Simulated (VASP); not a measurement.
# Hf2N2O (Cc) in VASP: single point with PBEsol

Aim: the single point of Hf2N2O with PBEsol.

All numbers are computed with VASP 6.6.1; they aren't measurements. Logs are shortened: lines on timing, memory, paths and dates and some standing lists are left out, and cuts for length are marked.

## 1. The cell of the first run

It takes space group Cc (No. 9, monoclinic). Conventional cell: a = 10.231 Å, b = 6.113 Å, c = 6.011 Å, α = 90.00°, β = 125.21°, γ = 90.00°. Hf (site symmetry 1) has 4 N at 2.20 to 2.35 Å and 2 O at 2.36 to 2.63 Å within 2.9 Å. Hf (site symmetry 1) has 2 O at 2.24 to 2.38 Å and 4 N at 2.27 to 2.48 Å within 3.0 Å. Within 2.9 Å of N (site symmetry 1) lie 4 Hf at 2.20 to 2.48 Å. Within 3.4 Å of N (site symmetry 1) lie 4 Hf at 2.27 to 2.35 Å and 3 O at 2.98 to 3.13 Å and 5 N at 3.11 to 3.33 Å. Within 3.3 Å of O (site symmetry 1) lie 4 Hf at 2.24 to 2.63 Å and 6 N at 2.98 to 3.23 Å and 2 O at 3.22 Å.

## 2. Single point, PBEsol (strain +0.1125 x Voigt [1, 1, 0, 0, 0, 0])

Contents of INCAR:

```
SYSTEM = Hf2N2O
PREC = Accurate
ENCUT = 600
EDIFF = 1E-6
ISMEAR = 0
SIGMA = 0.05
LREAL = .False.
LASPH = .True.
NELM = 120
ALGO = Normal
ISIF = 2
LWAVE = .False.
LCHARG = .False.
GGA = PS
NBANDS = 47
GGA_COMPAT = .False.
```

Contents of KPOINTS:

```
regular mesh
0
Gamma
  6 6 6
  0 0 0
```

Contents of POSCAR:

```
Hf2N2O
1.0
    5.1808591940     -3.0567153498      0.0029218873
    5.1808591940      3.0567153498      0.0029218873
   -3.5549195323      0.0000000000      4.8473191548
Hf N O
4 4 2
Direct
    0.6703532135      0.1343154040      0.4270180124
    0.8496878655      0.3711352597      0.0708011703
    0.1343154040      0.6703532135      0.9270180124
    0.3711352597      0.8496878655      0.5708011703
    0.0405790515      0.9490348124      0.7353740342
    0.9490348124      0.0405790515      0.2353740342
    0.5453079870      0.7457417417      0.2530536907
    0.7457417417      0.5453079870      0.7530536907
    0.2516659621      0.4421767025      0.2637520924
    0.4421767025      0.2516659621      0.7637520924
```

Potentials or basis: VASP PAW PBE potentials, release 64 (Hf_pv, N, O).

Started as:

```bash
> cat potpaw_PBE.64/Hf_pv/POTCAR potpaw_PBE.64/N/POTCAR potpaw_PBE.64/O/POTCAR > POTCAR
> mpirun -np 1 vasp_std > vasp.out
```

OUTCAR:

```text
SYSTEM = Hf2N2O
   PREC = Accurate
   ENCUT = 600
   EDIFF = 1E-6
   ISMEAR = 0
   LREAL = .False.
   LASPH = .True.
   NELM = 120
   ISIF = 2
   GGA = PS

 ion  position               nearest neighbor table
   1  0.670  0.134  0.427-   6 2.20   5 2.27   8 2.33   7 2.35   9 2.36  10 2.63   2 3.13   4 3.50
                             4 3.58   4 3.60   2 3.79   2 3.84
   2  0.850  0.371  0.071-   9 2.24   7 2.27   8 2.31   6 2.35  10 2.38   5 2.48   1 3.13   3 3.50
                             3 3.58   3 3.60   1 3.79   1 3.84
   3  0.134  0.670  0.927-   5 2.20   6 2.27   7 2.33   8 2.35  10 2.36   9 2.63   4 3.13   2 3.50
                             2 3.58   2 3.60   4 3.79   4 3.84
   4  0.371  0.850  0.571-  10 2.24   8 2.27   7 2.31   5 2.35   9 2.38   6 2.48   3 3.13   1 3.50
                             1 3.58   1 3.60   3 3.79   3 3.84
   5  0.041  0.949  0.735-   3 2.20   1 2.27   4 2.35   2 2.48
   6  0.949  0.041  0.235-   1 2.20   3 2.27   2 2.35   4 2.48
   7  0.545  0.746  0.253-   2 2.27   4 2.31   3 2.33   1 2.35
   8  0.746  0.545  0.753-   4 2.27   2 2.31   1 2.33   3 2.35
   9  0.252  0.442  0.264-   2 2.24   1 2.36   4 2.38   3 2.63
  10  0.442  0.252  0.764-   4 2.24   3 2.36   2 2.38   1 2.63

  Warning from LATTYP: Got some problem with cell dimensions!
  Tried to take original basis but could not verify dimensions!
  LATTYP: Found a base centered monoclinic cell.
 ALAT       =    10.2310347375
 B/A-ratio  =     0.5975378695
 C/A-ratio  =     0.5875410238
 COS(beta)  =    -0.5766013625

  Lattice vectors:

 A1 = (  -1.6259396617,   3.0567153498,  -4.8502410421)
 A2 = (  -1.6259396617,  -3.0567153498,  -4.8502410421)
 A3 = (  -3.5549195323,   0.0000000000,   4.8473191548)

Analysis of symmetry for initial positions (statically):
=====================================================================
 Subroutine PRICEL returns:
 Original cell was already a primitive cell.

 Routine SETGRP: Setting up the symmetry group for a
 base centered monoclinic supercell.

 Subroutine GETGRP returns: Found  2 space group operations
 (whereof  1 operations were pure point group operations)
 out of a pool of  4 trial point group operations.

The static configuration has the point symmetry C_1 .
 The point group associated with its full space group is C_1h.

Analysis of symmetry for dynamics (positions and initial velocities):
=====================================================================
 Subroutine PRICEL returns:
 Original cell was already a primitive cell.

 Routine SETGRP: Setting up the symmetry group for a
 base centered monoclinic supercell.

 Subroutine GETGRP returns: Found  2 space group operations
 (whereof  1 operations were pure point group operations)
 out of a pool of  4 trial point group operations.
[... 132 lines left out ...]
   EFERMI =   0.00;   METHOD = LEGACY
   ISMEAR =     0;   SIGMA  =   0.05  broadening in eV -4-tet -1-fermi 0-gaus
   EFERMI_NEDOS =   21; number of points for ismear=-14 and -15
   IALGO  =     38    algorithm
   IMIX   =      4    mixing-type and parameters
     AMIX     =   0.40;   BMIX     =  1.00
     AMIX_MAG =   1.60;   BMIX_MAG =  1.00
  volume/ion in A,a.u.               =      15.36       103.65
  Fermi-wavevector in a.u.,A,eV,Ry     =   1.271734  2.403229 22.004808  1.617308
  Thomas-Fermi vector in A             =   2.404651
   LORBIT       =      0    0 simple, 1 ext, 2 COOP (PROOUT), +10 PAW based schemes
   GGA     = PS    functional components
   LHFCALC =     F    Hartree Fock is set to
   AEXX    =    0.0000 exact exchange contribution
   IVDW    =     0    specifies the selected vdW correction
   LEPSILON=     F    determine dielectric tensor
   LRPA    =     F    only Hartree local field effects (RPA)
 non-spin polarized calculation
 Gauss-broadening in eV      SIGMA  =   0.05
  energy-cutoff  :      600.00
  volume of cell :      153.59
 maximum number of plane-waves:      5146
   NGX = 25   NGY = 25   NGZ = 25

 number of electron      72.0000004 magnetization

 Free energy of the ion-electron system (eV)
  ---------------------------------------------------
  ext. energy  EPLUGINS =         0.00000000
  ---------------------------------------------------
  free energy    TOTEN  =      -104.74212964 eV

  energy without entropy =     -104.74212964  energy(sigma->0) =     -104.74212964

 E-fermi :   2.9736     XC(G=0): -10.7431

 val. band max:        2.6772784092   @ k =  -0.1667   0.5000   0.1667
 cond. band min:       4.3188888974   @ k =   0.0000   0.0000   0.0000
 fundamental gap:      1.6416104882
 Fermi energy:         2.9735698730

 k-point     1 :       0.0000    0.0000    0.0000
  band No.  band energies     occupation
      1     -28.2491      2.00000
      2     -28.2032      2.00000
      3     -28.0745      2.00000
      4     -28.0439      2.00000
      5     -28.0102      2.00000
      6     -27.9802      2.00000
[... 1189 lines left out ...]
     46       7.0062      0.00000
     47       7.3051      0.00000

 [... further k-points ...]

------------------------ aborting loop because EDIFF is reached ----------------------------------------

  FORCE on cell =-STRESS in cart. coord.  units (eV):
  Direction    XX          YY          ZZ          XY          YZ          ZX
  --------------------------------------------------------------------------------------
  -------------------------------------------------------------------------------------
  Total      -39.7363998    -42.4598849    -17.9435517      0.0000000      0.0000000     -0.4503437
  in kB     -414.5062754   -442.9160380   -187.1763629      0.0000000      0.0000000     -4.6977152
  external PRESSURE =    -348.1995588 kB  Pullay stress =       0.0000000 kB

 VOLUME and BASIS-vectors are now :
 -----------------------------------------------------------------------------
  energy-cutoff  :      600.00
  volume of cell :      153.59
      direct lattice vectors                 reciprocal lattice vectors
     5.180859194 -3.056715350  0.002921887     0.096469188 -0.163574276  0.070748426
     5.180859194  3.056715350  0.002921887     0.096469188  0.163574276  0.070748426
    -3.554919532  0.000000000  4.847319155    -0.000116300  0.000000000  0.206214307

 POSITION                                       TOTAL-FORCE (eV/Angst)
 -----------------------------------------------------------------------------------
      2.65086     -1.63852      2.07224         0.824835     -1.022373      0.292427
      6.07322     -1.46280      0.34676         0.219185      0.165287     -0.135687
      0.87340      1.63852      4.49590         0.824835      1.022373      0.292427
      4.29576      1.46280      2.77042         0.219185     -0.165287     -0.135687
      2.51285      2.77689      3.56748        -0.362571      0.219191     -0.024319
      4.29031     -2.77689      1.14382        -0.362571     -0.219191     -0.024319
      5.78916      0.61267      1.23040        -0.551451      0.218083     -0.138476
      4.01170     -0.61267      3.65406        -0.551451     -0.218083     -0.138476
      2.65708      0.58234      1.28052        -0.129998      0.380776      0.006056
      0.87962     -0.58234      3.70418        -0.129998     -0.380776      0.006056
 -----------------------------------------------------------------------------------
    total drift:                                0.000151      0.000000     -0.000203

  FREE ENERGIE OF THE ION-ELECTRON SYSTEM (eV)
  ---------------------------------------------------
  free  energy   TOTEN  =      -104.7421296403 eV

  energy  without entropy=     -104.7421296403  energy(sigma->0) =     -104.74212964
```

OSZICAR:

```text
N       E                     dE             d eps       ncg     rms          rms(c)
DAV:   1     0.418540630479E+03    0.41854E+03   -0.42217E+04  6392   0.164E+03
DAV:   2    -0.922702441859E+02   -0.51081E+03   -0.49336E+03  8201   0.398E+02
DAV:   3    -0.124797838581E+03   -0.32528E+02   -0.32296E+02  7552   0.846E+01
DAV:   4    -0.125461582798E+03   -0.66374E+00   -0.66130E+00  8296   0.131E+01
DAV:   5    -0.125473545169E+03   -0.11962E-01   -0.11954E-01  7829   0.158E+00    0.738E+01
DAV:   6    -0.105902641575E+03    0.19571E+02   -0.13186E+02  7650   0.374E+01    0.653E+01
DAV:   7    -0.105005813043E+03    0.89683E+00   -0.95024E+00  7600   0.139E+01    0.485E+01
DAV:   8    -0.104932067912E+03    0.73745E-01   -0.22765E+00  7483   0.721E+00    0.217E+01
DAV:   9    -0.104740011030E+03    0.19206E+00   -0.83872E-01  7448   0.381E+00    0.296E+00
DAV:  10    -0.104743715006E+03   -0.37040E-02   -0.53946E-02  8525   0.106E+00    0.942E-01
DAV:  11    -0.104742096648E+03    0.16184E-02   -0.14004E-02  8304   0.518E-01    0.875E-01
DAV:  12    -0.104742230772E+03   -0.13412E-03   -0.27980E-03  7962   0.238E-01    0.213E-01
DAV:  13    -0.104742137318E+03    0.93454E-04   -0.81603E-04  8912   0.114E-01    0.217E-01
DAV:  14    -0.104742128123E+03    0.91951E-05   -0.83845E-05  8544   0.372E-02    0.474E-02
DAV:  15    -0.104742129630E+03   -0.15076E-05   -0.50263E-06  6560   0.114E-02    0.648E-03
DAV:  16    -0.104742129640E+03   -0.10177E-07   -0.66733E-07  4632   0.507E-03
   1 F= -.10474213E+03 E0= -.10474213E+03  d E =-.293563E-18
```

stdout:

```text
POSCAR found type information on POSCAR HfN O
 POSCAR found :  3 types and      10 ions
 scaLAPACK will be used
 -----------------------------------------------------------------------------
|                                                                             |
|                                                                             |
|     You enforced a specific xc type in the INCAR file but a different       |
|     I HOPE YOU KNOW WHAT YOU ARE DOING!                                     |
|                                                                             |
 -----------------------------------------------------------------------------

 LDA part: xc-table for (Slater+PW92), standard interpolation
 POSCAR, INCAR and KPOINTS ok, starting setup
 FFT: planning ... GRIDC
 FFT: planning ... GRID_SOFT
 FFT: planning ... GRID
 WAVECAR not read
 entering main loop
```

Run time: 20 min. Hardware: 1 thread of Intel Xeon 8259CL, shared host; peak memory 0.65 GiB.

What came out:

```yaml
Free_energy: -104.7421 eV
Pressure: -34.8 GPa
Largest_force: 1.346 eV/Å
Band_gap_on_the_k_mesh: 1.64 eV (least direct gap 1.70 eV)
```

Forces in eV/Å, atoms in the order of the input:
```
Hf   0.825 -1.022  0.292
Hf   0.219  0.165 -0.136
Hf   0.825  1.022  0.292
Hf   0.219 -0.165 -0.136
N   -0.363  0.219 -0.024
N   -0.363 -0.219 -0.024
N   -0.551  0.218 -0.138
N   -0.551 -0.218 -0.138
O   -0.130  0.381  0.006
O   -0.130 -0.381  0.006
```

Levels at points of the mesh, in eV from the valence-band top:
```csv
k point,band 34,band 35,band 36,band 37,band 38,band 39
"(0.00, 0.00, 0.00)",-0.73,-0.70,-0.06,1.64,2.74,2.76
"(0.50, 0.00, 0.00)",-0.80,-0.43,-0.04,1.95,2.31,2.99
"(0.50, 0.50, 0.00)",-0.66,-0.43,-0.22,2.16,2.53,2.94
"(0.00, 0.00, 0.50)",-0.99,-0.41,-0.41,2.65,2.65,3.35
"(0.50, 0.00, 0.50)",-0.80,-0.72,-0.16,2.03,2.58,2.87
"(0.50, 0.50, 0.50)",-1.12,-0.18,-0.18,2.22,2.22,3.07
```

Caveat: the cell differs from its parent crystal (strain +0.1125 x Voigt [1, 1, 0, 0, 0, 0]); the stress differs along the axes, from -44 to -19 GPa; the PAW data sets were made with another functional, which shifts forces and pressure a little; spin-orbit coupling is left out, which moves the levels of the heavy elements.
